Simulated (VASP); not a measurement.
# SbAs (R3m) in VASP: single point with r2SCAN

Aim: the single point of SbAs with r2SCAN.

Program: VASP 6.6.1. These are calculated values, not measurements. Logs are shortened: lines on timing, memory, paths and dates and some standing lists are left out, and cuts for length are marked.

**1. The cell of the first run**

The structure is trigonal, space group R3m (No. 160). Conventional cell: a = 4.063 Å, b = 4.063 Å, c = 11.187 Å, α = 90.00°, β = 90.00°, γ = 120.00°. Within 3.6 Å of Sb (site symmetry 3m) lie 6 As at 2.72 to 3.32 Å. Within 3.6 Å of As (site symmetry 3m) lie 6 Sb at 2.72 to 3.32 Å.

**2. Single point, r2SCAN**

POSCAR

```
SbAs
1.0
    2.0315288508      1.1729037289      3.7289799634
   -2.0315288508      1.1729037289      3.7289799634
    0.0000000000     -2.3458074577      3.7289799634
Sb As
1 1
Direct
    0.2285821005      0.2285821005      0.2285821005
    0.7714158995      0.7714158995      0.7714158995
```

INCAR.step1

```
SYSTEM = SbAs
  ALGO = Normal
  EDIFF = 1E-5
  ENCUT = 550
  GGA = PE
  GGA_COMPAT = .False.
  ISMEAR = 0
  LASPH = .True.
  LCHARG = .False.
  LREAL = .False.
  LWAVE = .True.
  NBANDS = 12
  NELM = 120
  PREC = Accurate
  SIGMA = 0.1
```

INCAR.step2

```
SYSTEM = SbAs
  ALGO = Normal
  EDIFF = 1E-6
  ENCUT = 550
  GGA_COMPAT = .False.
  ISIF = 2
  ISMEAR = 0
  ISTART = 1
  LASPH = .True.
  LCHARG = .False.
  LMIXTAU = .True.
  LREAL = .False.
  LWAVE = .False.
  METAGGA = R2SCAN
  NBANDS = 12
  NELM = 120
  PREC = Accurate
  SIGMA = 0.1
```

KPOINTS

```
k-points
0
Gamma
  12 12 12
  0 0 0
```

Potentials or basis: VASP PAW PBE potentials, release 64 (Sb, As).

On the command line:

```console
> cat potpaw_PBE.64/Sb/POTCAR potpaw_PBE.64/As/POTCAR > POTCAR
> cp INCAR.step1 INCAR
> mpirun -np 1 vasp_std > vasp.out
> cp INCAR.step2 INCAR
> mpirun -np 1 vasp_std > vasp.out
```

OUTCAR:

```text
SYSTEM = SbAs
   EDIFF = 1E-6
   ENCUT = 550
   ISIF = 2
   ISMEAR = 0
   ISTART = 1
   LASPH = .True.
   LREAL = .False.
   METAGGA = R2SCAN
   NELM = 120
   PREC = Accurate

 ion  position               nearest neighbor table
   1  0.229  0.229  0.229-   2 2.72   2 2.72   2 2.72   2 3.32   2 3.32   2 3.32
   2  0.771  0.771  0.771-   1 2.72   1 2.72   1 2.72   1 3.32   1 3.32   1 3.32

  LATTYP: Found a trigonal (rhomboedric) cell.
 ALAT       =     4.4054629945
 COS(alpha) =     0.5747024614

  Lattice vectors:

 A1 = (   2.0315288508,   1.1729037289,   3.7289799634)
 A2 = (  -2.0315288508,   1.1729037289,   3.7289799634)
 A3 = (   0.0000000000,  -2.3458074577,   3.7289799634)

Analysis of symmetry for initial positions (statically):
=====================================================================
 Subroutine PRICEL returns:
 Original cell was already a primitive cell.

 Routine SETGRP: Setting up the symmetry group for a
 trigonal (rhombohedral) supercell.

 Subroutine GETGRP returns: Found  6 space group operations
 (whereof  6 operations were pure point group operations)
 out of a pool of 12 trial point group operations.

The static configuration has the point symmetry C_3v.

Analysis of symmetry for dynamics (positions and initial velocities):
=====================================================================
 Subroutine PRICEL returns:
 Original cell was already a primitive cell.

 Routine SETGRP: Setting up the symmetry group for a
 trigonal (rhombohedral) supercell.

 Subroutine GETGRP returns: Found  6 space group operations
 (whereof  6 operations were pure point group operations)
 out of a pool of 12 trial point group operations.

The dynamic configuration has the point symmetry C_3v.

 Subroutine INISYM returns: Found  6 space group operations
 (whereof  6 operations are pure point group operations),
 and found     1 'primitive' translations

----------------------------------------------------------------------------------------

                                     Primitive cell

  volume of cell :      53.3122

  direct lattice vectors                    reciprocal lattice vectors
     2.031528851  1.172903729  3.728979963     0.246120059  0.142097482  0.089389950
    -2.031528851  1.172903729  3.728979963    -0.246120059  0.142097482  0.089389950
     0.000000000 -2.345807458  3.728979963     0.000000000 -0.284194964  0.089389950

  length of vectors
     4.405462995  4.405462995  4.405462995     0.297921703  0.297921703  0.297921703

  position of ions in fractional coordinates (direct lattice)
     0.228582100  0.228582100  0.228582100
     0.771415899  0.771415899  0.771415899

  ion indices of the primitive-cell ions
   primitive index   ion index
                 1           1
                 2           2

----------------------------------------------------------------------------------------

 KPOINTS: k-points

Automatic generation of k-mesh.
 Grid dimensions read from file:
 generate k-points for:   12   12   12

 Generating k-lattice:

  Cartesian coordinates                     Fractional coordinates (reciprocal lattice)
     0.020510005  0.011841457  0.007449163     0.083333333  0.000000000 -0.000000000
    -0.020510005  0.011841457  0.007449163     0.000000000  0.083333333 -0.000000000
     0.000000000 -0.023682914  0.007449163    -0.000000000 -0.000000000  0.083333333

  Length of vectors
     0.024826809  0.024826809  0.024826809

  Shift w.r.t. Gamma in fractional coordinates (k-lattice)
     0.000000000  0.000000000  0.000000000

 Subroutine IBZKPT returns following result:
 ===========================================

 Found    189 irreducible k-points:

 Following reciprocal coordinates:
            Coordinates               Weight
  0.000000  0.000000  0.000000      1.000000
  0.083333 -0.000000  0.000000      6.000000
  0.166667  0.000000 -0.000000      6.000000
  0.250000 -0.000000  0.000000      6.000000
  0.333333 -0.000000 -0.000000      6.000000
  0.416667 -0.000000  0.000000      6.000000
[... 16 lines left out ...]
  0.500000  0.166667 -0.000000     12.000000
 -0.416667  0.166667  0.000000     12.000000
 [... further k-points ...]
   k-points           NKPTS =    189   k-points in BZ     NKDIM =    189   number of bands    NBANDS=     12
   number of dos      NEDOS =    301   number of ions     NIONS =      2
   total plane-waves  NPLWV =  46656
   dimension x,y,z NGX =    36 NGY =   36 NGZ =   36
   dimension x,y,z NGXF=    72 NGYF=   72 NGZF=   72
   ions per type =               1   1
   NGX,Y,Z   is equivalent  to a cutoff of  13.59, 13.59, 13.59 a.u.
   NGXF,Y,Z  is equivalent  to a cutoff of  27.17, 27.17, 27.17 a.u.
 SYSTEM =  SbAs
   PREC   = accura    normal or accurate (medium, high low for compatibility)
   ISTART =      1    job   : 0-new  1-cont  2-samecut
   ICHARG =      0    charge: 1-file 2-atom 10-const
   ISPIN  =      1    spin polarized calculation?
   LNONCOLLINEAR =      F non collinear calculations
   LSORBIT =      F    spin-orbit coupling
   LASPH  =      T    aspherical Exc in radial PAW
   ENCUT  =  550.0 eV  40.42 Ry    6.36 a.u.   8.42  8.42  8.42*2*pi/ulx,y,z
   NELM   =    120;   NELMIN=  2; NELMDL=  0     # of ELM steps
   EDIFF  = 0.1E-05   stopping-criterion for ELM
   LREAL  =      F    real-space projection
   EDIFFG = 0.1E-04   stopping-criterion for IOM
   NSW    =      0    number of steps for IOM
   IBRION =     -1    ionic relax: 0-MD 1-quasi-New 2-CG
   NFREE  =      0    steps in history (QN), initial steepest desc. (CG)
   ISIF   =      2    stress and relaxation
   ISYM   =      2    0-nonsym 1-usesym 2-fastsym
   POTIM  = 0.5000    time-step for ionic-motion
   TEBEG  =    0.0;   TEEND  =   0.0 temperature during run
   PSTRESS=    0.0 pullay stress
   NELECT =      10.0000    total number of electrons
   NUPDOWN=      -1.0000    fix difference up-down
   EMIN   =  10.00;   EMAX   =-10.00  energy-range for DOS
   EFERMI =   0.00;   METHOD = LEGACY
   ISMEAR =     0;   SIGMA  =   0.10  broadening in eV -4-tet -1-fermi 0-gaus
   EFERMI_NEDOS =   21; number of points for ismear=-14 and -15
   IALGO  =     38    algorithm
   IMIX   =      4    mixing-type and parameters
     AMIX     =   0.40;   BMIX     =  1.00
     AMIX_MAG =   1.60;   BMIX_MAG =  1.00
  volume/ion in A,a.u.               =      26.66       179.88
  Fermi-wavevector in a.u.,A,eV,Ry     =   0.937129  1.770917 11.948777  0.878210
  Thomas-Fermi vector in A             =   2.064208
   LORBIT       =      0    0 simple, 1 ext, 2 COOP (PROOUT), +10 PAW based schemes
   METAGGA = R2SCAN    functional components
   LHFCALC =     F    Hartree Fock is set to
   AEXX    =    0.0000 exact exchange contribution
   IVDW    =     0    specifies the selected vdW correction
   LEPSILON=     F    determine dielectric tensor
   LRPA    =     F    only Hartree local field effects (RPA)
 non-spin polarized calculation
 Gauss-broadening in eV      SIGMA  =   0.10
  energy-cutoff  :      550.00
  volume of cell :       53.31
 maximum number of plane-waves:      1581
 NGX is ok and might be reduce to    36
   NGX = 17   NGY = 17   NGZ = 17

 number of electron      10.0000000 magnetization

 Free energy of the ion-electron system (eV)
  ---------------------------------------------------
  ext. energy  EPLUGINS =         0.00000000
  ---------------------------------------------------
  free energy    TOTEN  =       -40.41116122 eV

  energy without entropy =      -40.41031008  energy(sigma->0) =      -40.41073565

 E-fermi :   6.1559     XC(G=0): -10.0145

 val. band max:        6.1279926795   @ k =   0.4167   0.3333   0.3333
 cond. band min:       6.1615584370   @ k =   0.4167   0.0833   0.0833
 fundamental gap:      0.0335657575
 Fermi energy:         6.1559475638

 k-point     1 :       0.0000    0.0000    0.0000
  band No.  band energies     occupation
      1      -8.1709      2.00000
      2       0.4790      2.00000
      3       3.6396      2.00000
      4       4.0493      2.00000
      5       4.0493      2.00000
      6       7.9824      0.00000
      7       9.0061      0.00000
      8       9.0061      0.00000
      9      12.5216      0.00000
     10      12.5216      0.00000
     11      12.8448      0.00000
     12      14.2796      0.00000

 k-point     2 :       0.0833   -0.0000    0.0000
  band No.  band energies     occupation
      1      -8.0873      2.00000
      2       0.1604      2.00000
      3       3.6791      2.00000
      4       4.0017      2.00000
      5       4.0768      2.00000
      6       8.0781      0.00000
      7       8.8053      0.00000
      8       8.8947      0.00000
      9      12.0019      0.00000
     10      12.4530      0.00000
     11      12.4779      0.00000
     12      14.8205      0.00000

 k-point     3 :       0.1667    0.0000   -0.0000
  band No.  band energies     occupation
      1      -7.8386      2.00000
      2      -0.6384      2.00000
      3       3.6145      2.00000
      4       3.8807      2.00000
      5       4.3159      2.00000
      6       7.9569      0.00000
      7       8.4400      0.00000
      8       8.5597      0.00000
      9      11.5918      0.00000
     10      12.2372      0.00000
     11      12.6671      0.00000
     12      16.0871      0.00000
[... 286 lines left out ...]
 k-point    23 :       0.5000    0.1667   -0.0000
  band No.  band energies     occupation
      1      -5.9530      2.00000
      2      -3.7613      2.00000
      3       1.9956      2.00000
      4       2.9293      2.00000
      5       4.2195      2.00000
      6       7.5635      0.00000
      7       8.0633      0.00000
      8       9.2183      0.00000
      9      12.7378      0.00000
     10      14.9475      0.00000
     11      15.8235      0.00000
     12      16.8873      0.00000

 k-point    24 :      -0.4167    0.1667    0.0000
  band No.  band energies     occupation
      1      -5.7450      2.00000
      2      -4.0345      2.00000
      3       1.8520      2.00000
      4       3.2504      2.00000
      5       4.3283      2.00000
      6       7.1212      0.00000
      7       7.6628      0.00000
      8       9.4542      0.00000
      9      13.5100      0.00000
     10      14.4782      0.00000
     11      15.2610      0.00000
     12      17.1364      0.00000

 [... further k-points ...]
[... 5 lines left out ...]
  --------------------------------------------------------------------------------------
  -------------------------------------------------------------------------------------
  Total        0.0370633      0.0370633      0.0142065      0.0000000      0.0000000      0.0000000
  in kB        1.1138519      1.1138519      0.4269452      0.0000000      0.0000000      0.0000000
  external PRESSURE =       0.8848830 kB  Pullay stress =       0.0000000 kB

 VOLUME and BASIS-vectors are now :
 -----------------------------------------------------------------------------
  energy-cutoff  :      550.00
  volume of cell :       53.31
      direct lattice vectors                 reciprocal lattice vectors
     2.031528851  1.172903729  3.728979963     0.246120059  0.142097482  0.089389950
    -2.031528851  1.172903729  3.728979963    -0.246120059  0.142097482  0.089389950
     0.000000000 -2.345807458  3.728979963     0.000000000 -0.284194964  0.089389950

 POSITION                                       TOTAL-FORCE (eV/Angst)
 -----------------------------------------------------------------------------------
      0.00000      0.00000      2.55713         0.000000      0.000000      0.049036
      0.00000      0.00000      8.62978         0.000000     -0.000000     -0.049036
 -----------------------------------------------------------------------------------
    total drift:                                0.000000     -0.000000      0.000890

  FREE ENERGIE OF THE ION-ELECTRON SYSTEM (eV)
  ---------------------------------------------------
  free  energy   TOTEN  =       -40.4111612228 eV

  energy  without entropy=      -40.4103100770  energy(sigma->0) =      -40.41073565
```

It took 8.4 min on 1 thread of Intel Xeon 8481C, shared host; peak memory 0.32 GiB.

Results:

```yaml
Free_energy: -40.4112 eV
Pressure: 0.1 GPa
Largest_force: 0.049 eV/Å
Band_gap_on_the_k_mesh: zero (bands 5 and 6 overlap by 0.30 eV)
```

Forces on the atoms (eV/Å):
```
Sb   0.000  0.000  0.049
As   0.000  0.000 -0.049
```

Caveat: semilocal functionals underestimate gaps, and a narrow one can read as zero; the PAW data sets were made with another functional, which shifts forces and pressure a little; spin-orbit coupling is left out, which moves the levels of the heavy elements.

The gap in the log of VASP goes by the Fermi energy; the results here count the filled bands.